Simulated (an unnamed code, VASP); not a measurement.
# Se (Selenium) in two plane-wave programs, part 2 of 2

Wanted: the spread between two codes on one cell, functional and k mesh.

VASP 6.6.1 and the unnamed code.

So far: The structure; VASP: band structure, r2SCANh; the unnamed code: band structure, r2SCANh.

## 4. Comparison

Known differences besides the PAW data sets themselves: exact exchange at q = 0 is treated differently, which shows on coarse meshes; VASP keeps PBE cores, the unnamed code makes them for the functional; the data sets hold 48 valence electrons in the unnamed code (default PAW (the set named soft_2) files) and 18 in VASP; the cutoff is 500 eV in the unnamed code and 400 eV in VASP; VASP takes a coarser grid for exact exchange (PRECFOCK = Fast). Total energies have different zeros and are not compared.

Both answers:

```tsv
quantity	unnamed code	VASP	difference
gap over the path points (eV)	1.733	1.721	+0.012
```

Forces (eV/Å; atoms numbered as in POSCAR):

```tsv
atom	unnamed code x, y, z	VASP x, y, z
Se1	-0.147, 0.000, 0.000	-0.165, 0.000, 0.000
Se2	0.073, -0.127, 0.000	0.082, -0.143, 0.000
Se3	0.073, 0.127, 0.000	0.082, 0.143, 0.000
```

Levels at points of the path, from each program's valence-band top (eV; 4 filled, then empty):

```tsv
k (reciprocal lattice)	unnamed code	VASP
0.000 0.000 0.000	-4.05 -2.33 -2.33 -0.59 2.66 2.66 2.93	-4.04 -2.33 -2.33 -0.59 2.65 2.65 2.93
0.400 0.000 0.000	-3.87 -2.87 -1.97 -1.16 2.68 3.05 4.63	-3.85 -2.86 -1.96 -1.15 2.68 3.04 4.62
0.400 0.200 0.000	-3.42 -3.12 -2.44 -1.66 3.25 3.80 4.66	-3.41 -3.11 -2.44 -1.65 3.24 3.79 4.65
0.200 0.200 0.000	-3.65 -2.60 -2.06 -1.40 2.99 3.36 3.91	-3.64 -2.59 -2.05 -1.39 2.98 3.35 3.90
0.000 0.000 0.100	-3.95 -2.34 -2.21 -0.67 2.55 2.58 2.83	-3.95 -2.34 -2.20 -0.67 2.54 2.57 2.83
0.000 0.000 0.500	-3.67 -1.76 -1.76 -1.35 1.94 1.94 1.95	-3.67 -1.75 -1.75 -1.34 1.94 1.94 1.94
0.400 0.000 0.500	-4.52 -2.06 -1.53 -0.27 2.40 3.31 3.73	-4.52 -2.06 -1.52 -0.27 2.39 3.31 3.72
0.500 0.000 0.500	-4.59 -2.10 -1.54 0.00 2.35 3.45 3.75	-4.59 -2.10 -1.54 0.00 2.34 3.45 3.75
0.400 0.200 0.500	-5.13 -1.25 -1.05 -0.07 2.00 3.44 3.63	-5.12 -1.25 -1.05 -0.06 1.99 3.43 3.63
0.333 0.333 0.500	-5.38 -1.14 -0.29 -0.29 1.73 3.51 3.51	-5.36 -1.14 -0.29 -0.29 1.72 3.50 3.50
```

The forces differ by 10 meV/Å r.m.s., which is 10.8 % of the r.m.s. force of 0.10 eV/Å (both taken over all components). Among the levels compared (up to four filled and three empty ones at each point), filled levels agree within 14 meV and empty ones within 12 meV.

## 5. VASP: band structure, r2SCAN-EpsX

The same path points are solved in both programs, so levels can be compared one by one.

File INCAR:

```
SYSTEM = Se
PREC = Accurate
ENCUT = 400
EDIFF = 1E-06
NELM = 100
ISMEAR = 0
SIGMA = 0.02
LREAL = .FALSE.
ALGO = Normal
LHFCALC = .TRUE.
AEXX = 0.09
METAGGA = R2SCAN
LASPH = .TRUE.
NBANDS = 15
PRECFOCK = Fast
HFRCUT = -1
LORBIT = 11
LWAVE = .FALSE.
LCHARG = .FALSE.
KPAR = 4
```

File POSCAR:

```
Se
1.0
    4.3662000000      0.0000000000      0.0000000000
   -2.1831000000      3.7812401180      0.0000000000
    0.0000000000      0.0000000000      4.9536000000
Se
3
Direct
    0.2254000000      0.0000000000      0.3333333333
    0.0000000000      0.2254000000      0.6666666667
    0.7746000000      0.7746000000      0.0000000000
```

File KPOINTS:

```
Automatic mesh
0
Gamma
4 4 3
0 0 0
```

File KPOINTS_OPT:

```
Line mode
6
Line-mode
Reciprocal
  0.00000000   0.00000000   0.00000000 GAMMA
  0.50000000   0.00000000   0.00000000 M

  0.50000000   0.00000000   0.00000000 M
  0.33333333   0.33333333   0.00000000 K

  0.33333333   0.33333333   0.00000000 K
  0.00000000   0.00000000   0.00000000 GAMMA

  0.00000000   0.00000000   0.00000000 GAMMA
  0.00000000   0.00000000   0.50000000 A

  0.00000000   0.00000000   0.50000000 A
  0.50000000   0.00000000   0.50000000 L

  0.50000000   0.00000000   0.50000000 L
  0.33333333   0.33333333   0.50000000 H

  0.33333333   0.33333333   0.50000000 H
  0.00000000   0.00000000   0.50000000 A

  0.50000000   0.00000000   0.50000000 L
  0.50000000   0.00000000   0.00000000 M

  0.33333333   0.33333333   0.00000000 K
  0.33333333   0.33333333   0.50000000 H
```

The projector-augmented-wave data sets are Se (PBE family, release 64).

The run is started by

```
> mpirun -np 4 vasp_std
```

Numbers of over 12 decimals in the logs are rounded to 6 here.

The log of the run:

```text
[banner, memory and clock lines left out]
running    4 mpi-ranks, on    1 nodes
[...]
[... a notice as in an earlier step ...]

 LDA part: xc-table for (None), standard interpolation
 found WAVECAR, reading the header
 POSCAR, INCAR and KPOINTS ok, starting setup
[...]
HFRCUT set to (new)   9.785969
 reading WAVECAR
 the WAVECAR file was read successfully
 initial charge from wavefunction
 entering main loop
       N       E                     dE             d eps       ncg     rms          rms(c)
DAV:   1    -0.416752748895E+02   -0.41675E+02   -0.52743E-01   270   0.624E+00    0.141E+00
DAV:   2    -0.416799931743E+02   -0.47183E-02   -0.18611E-02   375   0.886E-01    0.847E-01
DAV:   3    -0.416793191350E+02    0.67404E-03   -0.77031E-04   375   0.218E-01    0.488E-01
DAV:   4    -0.416791256805E+02    0.19345E-03   -0.27013E-04   375   0.128E-01    0.269E-01
DAV:   5    -0.416790780068E+02    0.47674E-04   -0.51771E-05   382   0.577E-02    0.153E-01
DAV:   6    -0.416790661401E+02    0.11867E-04   -0.14949E-05   375   0.328E-02    0.865E-02
DAV:   7    -0.416790642554E+02    0.18847E-05   -0.53453E-06   375   0.205E-02    0.489E-02
DAV:   8    -0.416790645869E+02   -0.33149E-06   -0.18612E-06   284   0.127E-02
   1 F= -.41679065E+02 E0= -.41679065E+02  d E =-.129074E-25
 Start KPOINTS_OPT (optional k-point list driver)
k-point batch [1-9\54]
       N       E                     dE             ncg
DAV:   1     0.969505926107E+02   -0.25161E+04      270
DAV:   2    -0.695099541132E+03   -0.79205E+03      347
DAV:   3    -0.755164256170E+03   -0.60065E+02      319
DAV:   4    -0.755797674876E+03   -0.63342E+00      368
DAV:   5    -0.755801321477E+03   -0.36466E-02      382
DAV:   6    -0.755801358953E+03   -0.37476E-04      354
DAV:   7    -0.755801359518E+03   -0.56544E-06      313
[...]
k-point batch [46-54\54]
       N       E                     dE             ncg
DAV:   1     0.369891757649E+02   -0.44036E+04      270
DAV:   2    -0.712820323622E+03   -0.74981E+03      354
DAV:   3    -0.768331061217E+03   -0.55511E+02      305
DAV:   4    -0.768960869132E+03   -0.62981E+00      354
DAV:   5    -0.768964670954E+03   -0.38018E-02      375
DAV:   6    -0.768964704072E+03   -0.33117E-04      375
DAV:   7    -0.768964704476E+03   -0.40450E-06      296
```

OUTCAR, selected parts (step 5):

```text
 POSITION                                       TOTAL-FORCE (eV/Angst)
 -----------------------------------------------------------------------------------
      0.98414      0.00000      1.65120        -0.144746      0.000000      0.000000
     -0.49207      0.85229      3.30240         0.072373     -0.125353     -0.000000
      1.69103      2.92895      0.00000         0.072373      0.125353      0.000000
 -----------------------------------------------------------------------------------
    total drift:                               -0.000002     -0.000005      0.000000

  FREE ENERGIE OF THE ION-ELECTRON SYSTEM (eV)
  ---------------------------------------------------
  free  energy   TOTEN  =       -41.6790645869 eV

  energy  without entropy=      -41.6790645869  energy(sigma->0) =      -41.67906459

[... 2 parts as in an earlier step ...]

[... 1 further part left out ...]
[key lines of the parts left out:]
E-fermi :   1.9406
```

## 6. The unnamed code: band structure, r2SCAN-EpsX

The same cell, functional, mesh and smearing now go to the unnamed code, which takes its cutoff from its data sets.

File input.yaml:

```yaml
crystal:
  lattice:
    - [4.3662, 0.0, 0.0]
    - [-2.1831, 3.781240118, 0.0]
    - [0.0, 0.0, 4.9536]
  atoms:
    - { symbol: Se, position: [0.2254, 0.0, 0.3333333333] }
    - { symbol: Se, position: [0.0, 0.2254, 0.6666666667] }
    - { symbol: Se, position: [0.7746, 0.7746, 0.0] }
hamiltonian:
  xc: { exchange: r2scan, correlation: r2scan, exx: { coeff: 0.09 } }
  pseudopotentials: { kind: paw }
kpoints:
  mp_grid: { grid: [4, 4, 3] }
  band_path:
    path:
      - [0.0, 0.0, 0.0]
      - [0.4, 0.0, 0.0]
      - [0.4, 0.2, 0.0]
      - [0.2, 0.2, 0.0]
      - [0.0, 0.0, 0.1]
      - [0.0, 0.0, 0.5]
      - [0.4, 0.0, 0.5]
      - [0.5, 0.0, 0.5]
      - [0.4, 0.2, 0.5]
      - [0.33333, 0.33333, 0.5]
      - [0.2, 0.2, 0.5]
      - [0.5, 0.0, 0.4]
      - [0.33333, 0.33333, 0.0]
      - [0.33333, 0.33333, 0.5]
    npoints: 1
scf:
  occupations: { method: gaussian, width: 0.02 }
  n_extra_bands: 7
output:
  forces: true
  stress: true
  eigenvalues: true
```

The run is started by

```
> dft run input.yaml --threads 4 --pin off --max-ram 9216MiB --backend cpu --events-out ev --progress --plain --runs-dir out
```

The log of the run:

```text
[...]
Crystal: 3 atoms, lattice volume = 81.782 Å³
Basis set: ecut = 500 eV, 2017 PW (Γ), exchange–correlation on 128×128×160 points (64 copies of the dense FFT grid, shifted against one another)
Bands: 31, of which v1, the nominal top of the filled ones, is band 24 counted from 1 (23 counted from 0)
Symmetry: 6 space group operations
[...]
k-points: 9 of 48 (time reversal used)
[...]
P = ⅓ Tr σ = 0.8129 GPa (8.129 kbar)
--- Band table (eV; the first three rows and the last of 9) ---
  k-point 0: bands = [... 20 lower, 2.3763, 4.0983, 4.0983, 5.8343, 9.0207, 9.0207, 9.2870, 13.6345, ... 3 higher]
  k-point 1: bands = [... 20 lower, 2.7176, 4.3497, 4.8301, 5.1451, 8.3856, 8.4488, 8.5899, 13.8704, ... 3 higher]
  k-point 2: bands = [... 20 lower, 2.5295, 4.1318, 4.5707, 5.4436, 9.0021, 9.1406, 9.9432, 13.2396, ... 3 higher]
  k-point 8: bands = [... 20 lower, 2.0343, 4.2663, 5.1963, 6.0240, 8.7614, 9.7441, 10.3271, 13.6583, ... 3 higher]
[key lines of the parts left out:]
Free energy (F): -16433.511897 eV
Fermi energy:    7.204948 eV
```

Wall time 44 s (4 threads of Intel Xeon Platinum 8488C (Sapphire Rapids), shared host); peak memory 1.2 GiB; 2.6 min of CPU time.

## 7. Differences

The two programs side by side:

```tsv
quantity	unnamed code	VASP	difference
gap over the path points (eV)	1.685	1.673	+0.012
```

Forces (eV/Å; atoms numbered as in POSCAR):

```tsv
atom	unnamed code x, y, z	VASP x, y, z
Se1	-0.129, 0.000, 0.000	-0.145, 0.000, 0.000
Se2	0.065, -0.112, 0.000	0.072, -0.125, 0.000
Se3	0.065, 0.112, 0.000	0.072, 0.125, 0.000
```

Levels at points of the path, from each program's valence-band top (eV; 4 filled, then empty):

```tsv
k (reciprocal lattice)	unnamed code	VASP
0.000 0.000 0.000	-4.04 -2.32 -2.32 -0.58 2.60 2.60 2.87	-4.03 -2.31 -2.31 -0.58 2.60 2.60 2.87
0.400 0.000 0.000	-3.85 -2.85 -1.96 -1.15 2.63 2.99 4.57	-3.84 -2.85 -1.95 -1.14 2.63 2.99 4.56
0.400 0.200 0.000	-3.40 -3.10 -2.43 -1.65 3.19 3.75 4.60	-3.39 -3.10 -2.43 -1.64 3.19 3.74 4.59
0.200 0.200 0.000	-3.64 -2.58 -2.05 -1.39 2.93 3.31 3.85	-3.63 -2.58 -2.04 -1.38 2.93 3.30 3.85
0.000 0.000 0.100	-3.94 -2.33 -2.19 -0.66 2.50 2.52 2.77	-3.94 -2.32 -2.18 -0.66 2.49 2.52 2.77
0.000 0.000 0.500	-3.66 -1.74 -1.74 -1.34 1.89 1.89 1.90	-3.65 -1.74 -1.74 -1.33 1.89 1.89 1.89
0.400 0.000 0.500	-4.50 -2.05 -1.52 -0.26 2.35 3.26 3.67	-4.50 -2.05 -1.51 -0.26 2.34 3.26 3.67
0.500 0.000 0.500	-4.57 -2.09 -1.53 0.00 2.30 3.40 3.70	-4.57 -2.09 -1.53 0.00 2.29 3.40 3.69
0.400 0.200 0.500	-5.11 -1.25 -1.05 -0.06 1.96 3.38 3.58	-5.10 -1.24 -1.04 -0.06 1.95 3.38 3.57
0.333 0.333 0.500	-5.35 -1.14 -0.29 -0.29 1.69 3.45 3.45	-5.34 -1.14 -0.29 -0.29 1.67 3.44 3.44
```

The forces differ by 8.9 meV/Å r.m.s., which is 10.6 % of the r.m.s. force of 0.08 eV/Å (both taken over all components). Among the levels compared (up to four filled and three empty ones at each point), filled levels agree within 13 meV and empty ones within 12 meV.

## 8. Summary of results

| Item | Value |
| --- | --- |
| difference in gap over the path points (band structure, r2SCANh) | 0.012 eV |
| r.m.s. force difference (band structure, r2SCANh) | 10 meV/Å |
| difference in gap over the path points (band structure, r2SCAN-EpsX) | 0.012 eV |
| r.m.s. force difference (band structure, r2SCAN-EpsX) | 8.9 meV/Å |

What this shows: The r.m.s. force difference is 10 meV/Å (band structure, r2SCANh), within the 12 meV/Å picked in this series as the mark of a large difference. Differences of this kind measure data sets and numerical settings, not the functional's error against experiment.

[Lines on the potential files, build, host, timing and source positions are cut from VASP's logs without a mark.]

[Logs are printed without paths, hosts, clocks, repeated set-up lines and the standing remarks that a program may print on its own settings, such as how far it seeks lower states.]

[Hosts, paths, dates, database ids (printed as entryN), source tags and the programs' standing remarks are cut or masked in the printed files.]
